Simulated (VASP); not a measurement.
# Li2Ca (Fd-3m) in VASP: a series of runs

Li2Ca is run at these levels: PBEsol; tasks: single point.

Everything below comes from runs of VASP 6.6.1. Logs are shortened: lines on timing, memory, paths and dates and some standing lists are left out, and cuts for length are marked.

## 1. The cell of the first run

The structure is cubic, space group Fd-3m (No. 227). Conventional cell: a = 8.671 Å, b = 8.671 Å, c = 8.671 Å, α = 90.00°, β = 90.00°, γ = 90.00°. Within 4.0 Å of Li (site symmetry -3m) lie 6 Li at 3.07 Å and 6 Ca at 3.59 Å. Ca (site symmetry -43m) has 12 Li at 3.59 Å and 4 Ca at 3.75 Å within 4.7 Å.

## 2. Single point, PBEsol

INCAR reads:

```
ALGO = Normal
EDIFF = 1E-7
ENCUT = 520
GGA = PS
ISIF = 2
ISMEAR = 0
LASPH = T
LCHARG = T
LELF = T
LREAL = F
LVHAR = T
LWAVE = F
NBANDS = 25
NELM = 100
PREC = Accurate
SIGMA = 0.1
```

KPOINTS reads:

```
k-points
0
Gamma
  8 8 8
```

POSCAR reads:

```
Li2Ca
1.0
    0.0000000000      4.3352577104      4.3352577104
    4.3352577104      0.0000000000      4.3352577104
    4.3352577104      4.3352577104      0.0000000000
Li Ca
4 2
Direct
    0.1250000000      0.1250000000      0.1250000000
    0.6250000000      0.1250000000      0.1250000000
    0.1250000000      0.1250000000      0.6250000000
    0.1250000000      0.6250000000      0.1250000000
    0.5000000000      0.5000000000      0.5000000000
    0.7500000000      0.7500000000      0.7500000000
```

Potentials or basis: VASP PAW PBE potentials, release 64 (Li_sv, Ca_sv).

Command:

```console
$ cat potpaw_PBE.64/Li_sv/POTCAR potpaw_PBE.64/Ca_sv/POTCAR > POTCAR
$ mpirun -np 1 vasp_std > vasp.out
```

OUTCAR:

```text
EDIFF = 1E-7
   ENCUT = 520
   GGA = PS
   ISIF = 2
   ISMEAR = 0
   LASPH = T
   LREAL = F
   NELM = 100
   PREC = Accurate

 ion  position               nearest neighbor table
   1  0.125  0.125  0.125-
   2  0.625  0.125  0.125-
   3  0.125  0.125  0.625-
   4  0.125  0.625  0.125-
   5  0.500  0.500  0.500-
   6  0.750  0.750  0.750-

  LATTYP: Found a face centered cubic cell.
 ALAT       =     8.6705154208

  Lattice vectors:

 A1 = (   0.0000000000,   4.3352577104,   4.3352577104)
 A2 = (   4.3352577104,   0.0000000000,   4.3352577104)
 A3 = (   4.3352577104,   4.3352577104,   0.0000000000)

Analysis of symmetry for initial positions (statically):
=====================================================================
 Subroutine PRICEL returns:
 Original cell was already a primitive cell.

 Routine SETGRP: Setting up the symmetry group for a
 face centered cubic supercell.

 Subroutine GETGRP returns: Found 48 space group operations
 (whereof 24 operations were pure point group operations)
 out of a pool of 48 trial point group operations.

The static configuration has the point symmetry T_d .
 The point group associated with its full space group is O_h .

Analysis of symmetry for dynamics (positions and initial velocities):
=====================================================================
 Subroutine PRICEL returns:
 Original cell was already a primitive cell.

 Routine SETGRP: Setting up the symmetry group for a
 face centered cubic supercell.

 Subroutine GETGRP returns: Found 48 space group operations
 (whereof 24 operations were pure point group operations)
 out of a pool of 48 trial point group operations.

The dynamic configuration has the point symmetry T_d .
 The point group associated with its full space group is O_h .

 Subroutine INISYM returns: Found 48 space group operations
 (whereof 24 operations are pure point group operations),
 and found     1 'primitive' translations

----------------------------------------------------------------------------------------

                                     Primitive cell

  volume of cell :     162.9577

  direct lattice vectors                    reciprocal lattice vectors
[... 94 lines left out ...]
   NELM   =    100;   NELMIN=  2; NELMDL= -5     # of ELM steps
   EDIFF  = 0.1E-06   stopping-criterion for ELM
   LREAL  =      F    real-space projection
   EDIFFG = 0.1E-05   stopping-criterion for IOM
   NSW    =      0    number of steps for IOM
   IBRION =     -1    ionic relax: 0-MD 1-quasi-New 2-CG
   NFREE  =      0    steps in history (QN), initial steepest desc. (CG)
   ISIF   =      2    stress and relaxation
   ISYM   =      2    0-nonsym 1-usesym 2-fastsym
   POTIM  = 0.5000    time-step for ionic-motion
   TEBEG  =    0.0;   TEEND  =   0.0 temperature during run
   PSTRESS=    0.0 pullay stress
   NELECT =      32.0000    total number of electrons
   NUPDOWN=      -1.0000    fix difference up-down
   EMIN   =  10.00;   EMAX   =-10.00  energy-range for DOS
   EFERMI =   0.00;   METHOD = LEGACY
   ISMEAR =     0;   SIGMA  =   0.10  broadening in eV -4-tet -1-fermi 0-gaus
   EFERMI_NEDOS =   21; number of points for ismear=-14 and -15
   IALGO  =     38    algorithm
   IMIX   =      4    mixing-type and parameters
     AMIX     =   0.40;   BMIX     =  1.00
     AMIX_MAG =   1.60;   BMIX_MAG =  1.00
  volume/ion in A,a.u.               =      27.16       183.28
  Fermi-wavevector in a.u.,A,eV,Ry     =   0.951554  1.798175 12.319452  0.905454
  Thomas-Fermi vector in A             =   2.080034
   LORBIT       =      0    0 simple, 1 ext, 2 COOP (PROOUT), +10 PAW based schemes
   GGA     = PS    functional components
   LHFCALC =     F    Hartree Fock is set to
   AEXX    =    0.0000 exact exchange contribution
   IVDW    =     0    specifies the selected vdW correction
   LEPSILON=     F    determine dielectric tensor
   LRPA    =     F    only Hartree local field effects (RPA)
 non-spin polarized calculation
 Gauss-broadening in eV      SIGMA  =   0.10
  energy-cutoff  :      520.00
  volume of cell :      162.96
 maximum number of plane-waves:      4413
 NGX is ok and might be reduce to    48
   NGX = 23   NGY = 23   NGZ = 23

 number of electron      31.9999986 magnetization

 Free energy of the ion-electron system (eV)
  ---------------------------------------------------
  ext. energy  EPLUGINS =         0.00000000
  ---------------------------------------------------
  free energy    TOTEN  =       -12.24385498 eV

  energy without entropy =      -12.22207649  energy(sigma->0) =      -12.23296574

 E-fermi :   1.3743     XC(G=0):  -7.4678

 val. band max:        1.3609865523   @ k =   0.5000   0.1250   0.0000
 cond. band min:       1.3915070464   @ k =   0.3750   0.1250   0.0000
 fundamental gap:      0.0305204941
 Fermi energy:         1.3743183300

 k-point     1 :       0.0000    0.0000    0.0000
  band No.  band energies     occupation
      1     -44.4604      2.00000
      2     -44.4479      2.00000
      3     -44.4479      2.00000
      4     -44.4479      2.00000
      5     -40.5182      2.00000
      6     -40.5025      2.00000
[... 661 lines left out ...]
     24       4.1193      0.00000
     25       4.6371      0.00000

 [... further k-points ...]

------------------------ aborting loop because EDIFF is reached ----------------------------------------

  FORCE on cell =-STRESS in cart. coord.  units (eV):
  Direction    XX          YY          ZZ          XY          YZ          ZX
  --------------------------------------------------------------------------------------
  -------------------------------------------------------------------------------------
  Total       -0.0118818     -0.0118818     -0.0118818      0.0000000      0.0000000      0.0000000
  in kB       -0.1168203     -0.1168203     -0.1168203      0.0000000      0.0000000      0.0000000
  external PRESSURE =      -0.1168203 kB  Pullay stress =       0.0000000 kB

 VOLUME and BASIS-vectors are now :
 -----------------------------------------------------------------------------
  energy-cutoff  :      520.00
  volume of cell :      162.96
      direct lattice vectors                 reciprocal lattice vectors
     0.000000000  4.335257710  4.335257710    -0.115333397  0.115333397  0.115333397
     4.335257710  0.000000000  4.335257710     0.115333397 -0.115333397  0.115333397
     4.335257710  4.335257710  0.000000000     0.115333397  0.115333397 -0.115333397

 POSITION                                       TOTAL-FORCE (eV/Angst)
 -----------------------------------------------------------------------------------
      1.08381      1.08381      1.08381        -0.000000     -0.000000     -0.000000
      1.08381      3.25144      3.25144        -0.000000     -0.000000     -0.000000
      3.25144      3.25144      1.08381        -0.000000     -0.000000     -0.000000
      3.25144      1.08381      3.25144        -0.000000     -0.000000     -0.000000
      4.33526      4.33526      4.33526        -0.000000     -0.000000     -0.000000
      6.50289      6.50289      6.50289         0.000000      0.000000      0.000000
 -----------------------------------------------------------------------------------
    total drift:                               -0.000000      0.000000      0.000000

  FREE ENERGIE OF THE ION-ELECTRON SYSTEM (eV)
  ---------------------------------------------------
  free  energy   TOTEN  =       -12.2438549781 eV

  energy  without entropy=      -12.2220764942  energy(sigma->0) =      -12.23296574
```

Wall time 69 s (1 thread of Intel Xeon 6975P-C (Granite Rapids), shared host); peak memory 0.36 GiB.

Results:

- Free energy: -12.2439 eV
- Band gap on the k mesh: zero (bands 16 and 17 overlap by 0.62 eV)

Caveat: the cutoff is under 1.25 times the usual one of these potentials, so pressure, stress and relaxed cells hold a basis-set (Pulay) error; the PAW data sets were made with another functional, which shifts forces and pressure a little.

## 3. Single point, PBEsol (27.97 Å³/atom)

This run uses another cell than the first one, of 27.97 Å³/atom.

INCAR reads:

```
SYSTEM = Li2Ca
ALGO = Fast ; EDIFF = 1E-7
ENCUT = 520 ; GGA = PS
ISIF = 2 ; ISMEAR = 0
LASPH = .True. ; LCHARG = .False.
LREAL = .False. ; LWAVE = .False.
NBANDS = 25 ; NELM = 100
PREC = Accurate ; SIGMA = 0.1
```

KPOINTS reads:

```
k-points
0
Gamma
  8 8 8
  0 0 0
```

Changes to POSCAR since step 2:

```diff
@@ -2,5 +2,5 @@
 1.0
-    0.0000000000      4.3352577104      4.3352577104
-    4.3352577104      0.0000000000      4.3352577104
-    4.3352577104      4.3352577104      0.0000000000
+    0.0000000000      4.3781838457      4.3781838457
+    4.3781838457      0.0000000000      4.3781838457
+    4.3781838457      4.3781838457      0.0000000000
 Li Ca
```

Potentials or basis: VASP PAW PBE potentials, release 64 (Li_sv, Ca_sv).

Command:

```console
$ cat potpaw_PBE.64/Li_sv/POTCAR potpaw_PBE.64/Ca_sv/POTCAR > POTCAR
$ mpirun -np 1 vasp_std > vasp.out
```

OUTCAR:

```text
SYSTEM = Li2Ca
   EDIFF = 1E-7
   ENCUT = 520
   GGA = PS
   ISIF = 2
   ISMEAR = 0
   LASPH = .True.
   LREAL = .False.
   NELM = 100
   PREC = Accurate

 ion  position               nearest neighbor table
   1  0.125  0.125  0.125-
   2  0.625  0.125  0.125-
   3  0.125  0.125  0.625-
   4  0.125  0.625  0.125-
   5  0.500  0.500  0.500-
   6  0.750  0.750  0.750-

  LATTYP: Found a face centered cubic cell.
 ALAT       =     8.7563676914

  Lattice vectors:

 A1 = (   0.0000000000,   4.3781838457,   4.3781838457)
 A2 = (   4.3781838457,   0.0000000000,   4.3781838457)
 A3 = (   4.3781838457,   4.3781838457,   0.0000000000)

Analysis of symmetry for initial positions (statically):
=====================================================================
 Subroutine PRICEL returns:
 Original cell was already a primitive cell.

 Routine SETGRP: Setting up the symmetry group for a
 face centered cubic supercell.

 Subroutine GETGRP returns: Found 48 space group operations
 (whereof 24 operations were pure point group operations)
 out of a pool of 48 trial point group operations.

The static configuration has the point symmetry T_d .
 The point group associated with its full space group is O_h .

Analysis of symmetry for dynamics (positions and initial velocities):
=====================================================================
 Subroutine PRICEL returns:
 Original cell was already a primitive cell.

 Routine SETGRP: Setting up the symmetry group for a
 face centered cubic supercell.

 Subroutine GETGRP returns: Found 48 space group operations
[... 128 lines left out ...]
   EFERMI_NEDOS =   21; number of points for ismear=-14 and -15
   IALGO  =     68    algorithm
   IMIX   =      4    mixing-type and parameters
     AMIX     =   0.40;   BMIX     =  1.00
     AMIX_MAG =   1.60;   BMIX_MAG =  1.00
  volume/ion in A,a.u.               =      27.97       188.78
  Fermi-wavevector in a.u.,A,eV,Ry     =   0.942224  1.780545 12.079063  0.887786
  Thomas-Fermi vector in A             =   2.069812
   LORBIT       =      0    0 simple, 1 ext, 2 COOP (PROOUT), +10 PAW based schemes
   GGA     = PS    functional components
   LHFCALC =     F    Hartree Fock is set to
   AEXX    =    0.0000 exact exchange contribution
   IVDW    =     0    specifies the selected vdW correction
   LEPSILON=     F    determine dielectric tensor
   LRPA    =     F    only Hartree local field effects (RPA)
 non-spin polarized calculation
 RMM-DIIS sequential band-by-band and
 Gauss-broadening in eV      SIGMA  =   0.10
  energy-cutoff  :      520.00
  volume of cell :      167.85
 maximum number of plane-waves:      4573
 NGX is ok and might be reduce to    48
   NGX = 23   NGY = 23   NGZ = 23

 number of electron      32.0000007 magnetization

 Free energy of the ion-electron system (eV)
  ---------------------------------------------------
  ext. energy  EPLUGINS =         0.00000000
  ---------------------------------------------------
  free energy    TOTEN  =       -12.23895297 eV

  energy without entropy =      -12.21746589  energy(sigma->0) =      -12.22820943

 E-fermi :   1.2730     XC(G=0):  -7.3845

 val. band max:        1.2612865224   @ k =   0.5000   0.1250   0.0000
 cond. band min:       1.2853435125   @ k =   0.3750   0.1250   0.0000
 fundamental gap:      0.0240569900
 Fermi energy:         1.2729715586

 k-point     1 :       0.0000    0.0000    0.0000
  band No.  band energies     occupation
      1     -44.6180      2.00000
      2     -44.6072      2.00000
      3     -44.6072      2.00000
      4     -44.6072      2.00000
      5     -40.6831      2.00000
      6     -40.6693      2.00000
[... 661 lines left out ...]
     24       3.9682      0.00000
     25       4.4793      0.00000

 [... further k-points ...]

------------------------ aborting loop because EDIFF is reached ----------------------------------------

  FORCE on cell =-STRESS in cart. coord.  units (eV):
  Direction    XX          YY          ZZ          XY          YZ          ZX
  --------------------------------------------------------------------------------------
  -------------------------------------------------------------------------------------
  Total       -0.4983455     -0.4983455     -0.4983455     -0.0000000      0.0000000      0.0000000
  in kB       -4.7569561     -4.7569561     -4.7569561     -0.0000000      0.0000000      0.0000000
  external PRESSURE =      -4.7569561 kB  Pullay stress =       0.0000000 kB

 VOLUME and BASIS-vectors are now :
 -----------------------------------------------------------------------------
  energy-cutoff  :      520.00
  volume of cell :      167.85
      direct lattice vectors                 reciprocal lattice vectors
     0.000000000  4.378183846  4.378183846    -0.114202605  0.114202605  0.114202605
     4.378183846  0.000000000  4.378183846     0.114202605 -0.114202605  0.114202605
     4.378183846  4.378183846  0.000000000     0.114202605  0.114202605 -0.114202605

 POSITION                                       TOTAL-FORCE (eV/Angst)
 -----------------------------------------------------------------------------------
      1.09455      1.09455      1.09455        -0.000000      0.000000      0.000000
      1.09455      3.28364      3.28364        -0.000000      0.000000      0.000000
      3.28364      3.28364      1.09455        -0.000000      0.000000      0.000000
      3.28364      1.09455      3.28364        -0.000000      0.000000      0.000000
      4.37818      4.37818      4.37818         0.000000      0.000000      0.000000
      6.56728      6.56728      6.56728        -0.000000     -0.000000     -0.000000
 -----------------------------------------------------------------------------------
    total drift:                               -0.000000     -0.000000      0.000000

  FREE ENERGIE OF THE ION-ELECTRON SYSTEM (eV)
  ---------------------------------------------------
  free  energy   TOTEN  =       -12.2389529702 eV

  energy  without entropy=      -12.2174658875  energy(sigma->0) =      -12.22820943
```

It took 7.8 min on 1 thread of Intel Xeon 6975P-C (Granite Rapids), shared host; peak memory 0.38 GiB.

Results:

```yaml
Free_energy: -12.2390 eV
Band_gap_on_the_k_mesh: zero (bands 16 and 17 overlap by 0.63 eV)
```

Caveat: the cutoff is under 1.25 times the usual one of these potentials, so pressure, stress and relaxed cells hold a basis-set (Pulay) error; the PAW data sets were made with another functional, which shifts forces and pressure a little.

The gap in the log of VASP goes by the Fermi energy; the results here count the filled bands.